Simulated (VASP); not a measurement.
# GaIr (P4/mmm) in VASP: further runs

The runs below take GaIr through single point, with r2SCAN.

All numbers are computed with VASP 6.6.1; they aren't measurements. Logs are shortened: lines on timing, memory, paths and dates and some standing lists are left out, and cuts for length are marked.

## (1) The cell of the first run

Symmetry: P4/mmm, No. 123, tetragonal system. Conventional cell: a = 2.764 Å, b = 2.764 Å, c = 3.124 Å, α = 90.00°, β = 90.00°, γ = 90.00°. Ga (site symmetry 4/mmm) has 8 Ir at 2.50 Å and 6 Ga at 2.76 to 3.12 Å within 3.3 Å. Ir (site symmetry 4/mmm) has 8 Ga at 2.50 Å and 6 Ir at 2.76 to 3.12 Å within 3.3 Å.

## (2) Single point, r2SCAN (strain -0.080 along x and y, +0.040 along z)

POSCAR reads:

```
GaIr
1.0
    2.7636800000      0.0000000000      0.0000000000
    0.0000000000      2.7636800000      0.0000000000
    0.0000000000      0.0000000000      3.1241600000
Ga Ir
1 1
Direct
    0.0000000000      0.0000000000      0.0000000000
    0.5000000000      0.5000000000      0.5000000000
```

INCAR.step1 reads:

```
ALGO = Normal
EDIFF = 1E-4
ENCUT = 520
GGA = PE
ISMEAR = 0
LASPH = True
LCHARG = False
LREAL = False
LWAVE = True
NBANDS = 18
NELM = 60
PREC = Accurate
SIGMA = 0.15
```

INCAR.step2 reads:

```
ALGO = Normal
EDIFF = 1E-6
ENCUT = 520
ISIF = 2
ISMEAR = 0
ISTART = 1
LASPH = True
LCHARG = False
LMIXTAU = True
LREAL = False
LWAVE = False
METAGGA = R2SCAN
NBANDS = 18
NELM = 60
PREC = Accurate
SIGMA = 0.15
```

KPOINTS reads:

```
k-points
0
Gamma
  16 16 16
```

Potentials or basis: VASP PAW PBE potentials, release 64 (Ga_d, Ir).

On the command line:

```sh
> cat potpaw_PBE.64/Ga_d/POTCAR potpaw_PBE.64/Ir/POTCAR > POTCAR
> cp INCAR.step1 INCAR
> mpirun -np 1 vasp_std > vasp.out
> cp INCAR.step2 INCAR
> mpirun -np 1 vasp_std > vasp.out
```

OUTCAR:

```text
EDIFF = 1E-6
   ENCUT = 520
   ISIF = 2
   ISMEAR = 0
   ISTART = 1
   LASPH = True
   LREAL = False
   METAGGA = R2SCAN
   NELM = 60
   PREC = Accurate

 ion  position               nearest neighbor table
   1  0.000  0.000  0.000-   2 2.50   2 2.50   2 2.50   2 2.50   2 2.50   2 2.50   2 2.50   2 2.50

   2  0.500  0.500  0.500-   1 2.50   1 2.50   1 2.50   1 2.50   1 2.50   1 2.50   1 2.50   1 2.50

  LATTYP: Found a simple tetragonal cell.
 ALAT       =     2.7636800000
 C/A-ratio  =     1.1304347826

  Lattice vectors:

 A1 = (   2.7636800000,   0.0000000000,   0.0000000000)
 A2 = (   0.0000000000,   2.7636800000,   0.0000000000)
 A3 = (   0.0000000000,   0.0000000000,   3.1241600000)

Analysis of symmetry for initial positions (statically):
=====================================================================
 Subroutine PRICEL returns:
 Original cell was already a primitive cell.

 Routine SETGRP: Setting up the symmetry group for a
 simple tetragonal supercell.

 Subroutine GETGRP returns: Found 16 space group operations
 (whereof 16 operations were pure point group operations)
 out of a pool of 16 trial point group operations.

The static configuration has the point symmetry D_4h.

Analysis of symmetry for dynamics (positions and initial velocities):
=====================================================================
 Subroutine PRICEL returns:
 Original cell was already a primitive cell.

 Routine SETGRP: Setting up the symmetry group for a
 simple tetragonal supercell.

 Subroutine GETGRP returns: Found 16 space group operations
 (whereof 16 operations were pure point group operations)
 out of a pool of 16 trial point group operations.

The dynamic configuration has the point symmetry D_4h.

 Subroutine INISYM returns: Found 16 space group operations
 (whereof 16 operations are pure point group operations),
 and found     1 'primitive' translations

----------------------------------------------------------------------------------------

                                     Primitive cell

  volume of cell :      23.8621

  direct lattice vectors                    reciprocal lattice vectors
     2.763680000  0.000000000  0.000000000     0.361836392  0.000000000  0.000000000
     0.000000000  2.763680000  0.000000000     0.000000000  0.361836392  0.000000000
     0.000000000  0.000000000  3.124160000     0.000000000  0.000000000  0.320086039

  length of vectors
     2.763680000  2.763680000  3.124160000     0.361836392  0.361836392  0.320086039

  position of ions in fractional coordinates (direct lattice)
     0.000000000  0.000000000  0.000000000
     0.500000000  0.500000000  0.500000000

  ion indices of the primitive-cell ions
   primitive index   ion index
                 1           1
                 2           2

----------------------------------------------------------------------------------------

 KPOINTS: k-points

Automatic generation of k-mesh.
 Grid dimensions read from file:
 generate k-points for:   16   16   16

 Generating k-lattice:

  Cartesian coordinates                     Fractional coordinates (reciprocal lattice)
     0.022614775  0.000000000  0.000000000     0.062500000  0.000000000  0.000000000
     0.000000000  0.022614775  0.000000000     0.000000000  0.062500000  0.000000000
     0.000000000  0.000000000  0.020005377     0.000000000  0.000000000  0.062500000

  Length of vectors
     0.022614775  0.022614775  0.020005377

  Shift w.r.t. Gamma in fractional coordinates (k-lattice)
     0.000000000  0.000000000  0.000000000

 Subroutine IBZKPT returns following result:
 ===========================================

 Found    405 irreducible k-points:

 Following reciprocal coordinates:
            Coordinates               Weight
  0.000000  0.000000  0.000000      1.000000
  0.062500  0.000000  0.000000      4.000000
  0.125000  0.000000  0.000000      4.000000
  0.187500  0.000000  0.000000      4.000000
  0.250000  0.000000  0.000000      4.000000
  0.312500  0.000000  0.000000      4.000000
[... 16 lines left out ...]
  0.437500  0.125000  0.000000      8.000000
  0.500000  0.125000  0.000000      4.000000
 [... further k-points ...]
   k-points           NKPTS =    405   k-points in BZ     NKDIM =    405   number of bands    NBANDS=     18
   number of dos      NEDOS =    301   number of ions     NIONS =      2
   total plane-waves  NPLWV =  13824
   dimension x,y,z NGX =    24 NGY =   24 NGZ =   24
   dimension x,y,z NGXF=    48 NGYF=   48 NGZF=   48
   ions per type =               1   1
   NGX,Y,Z   is equivalent  to a cutoff of  14.44, 14.44, 12.77 a.u.
   NGXF,Y,Z  is equivalent  to a cutoff of  28.87, 28.87, 25.54 a.u.
 SYSTEM =  unknown system
   PREC   = accura    normal or accurate (medium, high low for compatibility)
   ISTART =      1    job   : 0-new  1-cont  2-samecut
   ICHARG =      0    charge: 1-file 2-atom 10-const
   ISPIN  =      1    spin polarized calculation?
   LNONCOLLINEAR =      F non collinear calculations
   LSORBIT =      F    spin-orbit coupling
   LASPH  =      T    aspherical Exc in radial PAW
   ENCUT  =  520.0 eV  38.22 Ry    6.18 a.u.   5.14  5.14  5.81*2*pi/ulx,y,z
   NELM   =     60;   NELMIN=  2; NELMDL=  0     # of ELM steps
   EDIFF  = 0.1E-05   stopping-criterion for ELM
   LREAL  =      F    real-space projection
   EDIFFG = 0.1E-04   stopping-criterion for IOM
   NSW    =      0    number of steps for IOM
   IBRION =     -1    ionic relax: 0-MD 1-quasi-New 2-CG
   NFREE  =      0    steps in history (QN), initial steepest desc. (CG)
   ISIF   =      2    stress and relaxation
   ISYM   =      2    0-nonsym 1-usesym 2-fastsym
   POTIM  = 0.5000    time-step for ionic-motion
   TEBEG  =    0.0;   TEEND  =   0.0 temperature during run
   PSTRESS=    0.0 pullay stress
   NELECT =      22.0000    total number of electrons
   NUPDOWN=      -1.0000    fix difference up-down
   EMIN   =  10.00;   EMAX   =-10.00  energy-range for DOS
   EFERMI =   0.00;   METHOD = LEGACY
   ISMEAR =     0;   SIGMA  =   0.15  broadening in eV -4-tet -1-fermi 0-gaus
   EFERMI_NEDOS =   21; number of points for ismear=-14 and -15
   IALGO  =     38    algorithm
   IMIX   =      4    mixing-type and parameters
     AMIX     =   0.40;   BMIX     =  1.00
     AMIX_MAG =   1.60;   BMIX_MAG =  1.00
  volume/ion in A,a.u.               =      11.93        80.51
  Fermi-wavevector in a.u.,A,eV,Ry     =   1.593356  3.011006 34.542241  2.538783
  Thomas-Fermi vector in A             =   2.691599
   LORBIT       =      0    0 simple, 1 ext, 2 COOP (PROOUT), +10 PAW based schemes
   METAGGA = R2SCAN    functional components
   LHFCALC =     F    Hartree Fock is set to
   AEXX    =    0.0000 exact exchange contribution
   IVDW    =     0    specifies the selected vdW correction
   LEPSILON=     F    determine dielectric tensor
   LRPA    =     F    only Hartree local field effects (RPA)
 non-spin polarized calculation
 Gauss-broadening in eV      SIGMA  =   0.15
  energy-cutoff  :      520.00
  volume of cell :       23.86
 maximum number of plane-waves:       656
 NGX is ok and might be reduce to    24
   NGX = 11   NGY = 11   NGZ = 11

 number of electron      21.9999990 magnetization

 Free energy of the ion-electron system (eV)
  ---------------------------------------------------
  ext. energy  EPLUGINS =         0.00000000
  ---------------------------------------------------
  free energy    TOTEN  =       -64.09249245 eV

  energy without entropy =      -64.08663065  energy(sigma->0) =      -64.08956155

 E-fermi :  11.6638     XC(G=0): -15.8359

 val. band max:       11.6532688214   @ k =   0.5000   0.3125   0.5000
 cond. band min:      11.6679704770   @ k =   0.2500   0.1250   0.4375
 fundamental gap:      0.0147016556
 Fermi energy:        11.6637994413

 k-point     1 :       0.0000    0.0000    0.0000
  band No.  band energies     occupation
      1      -4.7668      2.00000
      2      -4.6810      2.00000
      3      -4.3097      2.00000
      4      -4.3097      2.00000
      5      -4.2215      2.00000
      6      -2.9821      2.00000
[... 10 lines left out ...]
     17      27.4752      0.00000
     18      29.8680      0.00000

 k-point     2 :       0.0625    0.0000    0.0000
  band No.  band energies     occupation
      1      -4.7538      2.00000
      2      -4.6702      2.00000
      3      -4.3143      2.00000
      4      -4.3071      2.00000
      5      -4.2264      2.00000
      6      -2.8822      2.00000
[... 10 lines left out ...]
     17      27.7484      0.00000
     18      29.9750      0.00000

 k-point     3 :       0.1250    0.0000    0.0000
  band No.  band energies     occupation
      1      -4.7222      2.00000
      2      -4.6344      2.00000
      3      -4.3273      2.00000
      4      -4.2998      2.00000
      5      -4.2401      2.00000
      6      -2.5855      2.00000
[... 10 lines left out ...]
     17      29.2192      0.00000
     18      30.2149      0.00000

 k-point     4 :       0.1875    0.0000    0.0000
  band No.  band energies     occupation
      1      -4.6862      2.00000
      2      -4.5711      2.00000
      3      -4.3466      2.00000
      4      -4.2888      2.00000
      5      -4.2606      2.00000
      6      -2.1015      2.00000
[... 375 lines left out ...]
      4      -4.3290      2.00000
      5      -4.2935      2.00000
      6       0.6562      2.00000
[... 10 lines left out ...]
     17      26.5615      0.00000
     18      28.0280      0.00000

 k-point    23 :       0.4375    0.1250    0.0000
  band No.  band energies     occupation
      1      -4.5248      2.00000
      2      -4.4430      2.00000
      3      -4.4131      2.00000
      4      -4.2935      2.00000
      5      -4.2841      2.00000
      6       1.6547      2.00000
[... 10 lines left out ...]
     17      25.0336      0.00000
     18      28.5300      0.00000

 k-point    24 :       0.5000    0.1250    0.0000
  band No.  band energies     occupation
      1      -4.5197      2.00000
      2      -4.4473      2.00000
      3      -4.4193      2.00000
      4      -4.2935      2.00000
      5      -4.2684      2.00000
      6       2.4548      2.00000
[... 10 lines left out ...]
     17      23.5727      0.00000
     18      29.1699      0.00000

 [... further k-points ...]

------------------------ aborting loop because EDIFF is reached ----------------------------------------

  FORCE on cell =-STRESS in cart. coord.  units (eV):
  Direction    XX          YY          ZZ          XY          YZ          ZX
  --------------------------------------------------------------------------------------
  -------------------------------------------------------------------------------------
  Total        8.7212797      8.7212797      7.4687717      0.0000000      0.0000000      0.0000000
  in kB      585.5743153    585.5743153    501.4769608      0.0000000      0.0000000      0.0000000
  external PRESSURE =     557.5418638 kB  Pullay stress =       0.0000000 kB

 VOLUME and BASIS-vectors are now :
 -----------------------------------------------------------------------------
  energy-cutoff  :      520.00
  volume of cell :       23.86
      direct lattice vectors                 reciprocal lattice vectors
     2.763680000  0.000000000  0.000000000     0.361836392  0.000000000  0.000000000
     0.000000000  2.763680000  0.000000000     0.000000000  0.361836392  0.000000000
     0.000000000  0.000000000  3.124160000     0.000000000  0.000000000  0.320086039

 POSITION                                       TOTAL-FORCE (eV/Angst)
 -----------------------------------------------------------------------------------
      0.00000      0.00000      0.00000         0.000000      0.000000      0.000000
      1.38184      1.38184      1.56208         0.000000      0.000000      0.000000
 -----------------------------------------------------------------------------------
    total drift:                                0.000000      0.000000      0.000000

  FREE ENERGIE OF THE ION-ELECTRON SYSTEM (eV)
  ---------------------------------------------------
  free  energy   TOTEN  =       -64.0924924521 eV

  energy  without entropy=      -64.0866306499  energy(sigma->0) =      -64.08956155
```

It took 3.7 min on 1 thread of Intel Xeon Platinum 8488C (Sapphire Rapids), shared host; peak memory 0.3 GiB.

Results:

- Free energy: -64.0925 eV
- Pressure: 55.8 GPa
- Band gap on the k mesh: zero (bands 11 and 12 overlap by 2.31 eV)

Levels at points of the mesh, in eV from the Fermi level:
```tsv
k point	band 7	band 8	band 9	band 10	band 11	band 12	band 13	band 14	band 15	band 16
(0.00, 0.00, 0.00)	-6.17	-6.00	-1.39	-1.39	-0.63	2.04	6.23	6.23	11.48	14.53
(0.50, 0.00, 0.00)	-8.42	-5.51	-5.33	-3.53	-1.29	2.11	8.69	10.92	12.61	14.10
(0.50, 0.50, 0.00)	-4.75	-3.51	-3.51	-3.33	-3.33	1.34	5.54	5.98	8.14	12.99
(0.00, 0.00, 0.50)	-9.98	-6.06	-3.37	-3.37	-0.84	-0.66	10.03	13.49	13.90	13.90
(0.50, 0.00, 0.50)	-5.85	-4.51	-3.60	-2.66	-2.06	-0.22	4.29	5.19	11.40	14.68
(0.50, 0.50, 0.50)	-7.82	-7.82	-0.56	-0.11	1.40	4.11	4.53	4.53	8.22	8.22
```

Caveat: the cell differs from its parent crystal (strain -0.080 along x and y, +0.040 along z); the stress differs along the axes, from 50 to 59 GPa; the PAW data sets were made with another functional, which shifts forces and pressure a little; spin-orbit coupling is left out, which moves the levels of the heavy elements.

(Continued in part 2 of 2.)

The gap in the log of VASP goes by the Fermi energy; the results here count the filled bands.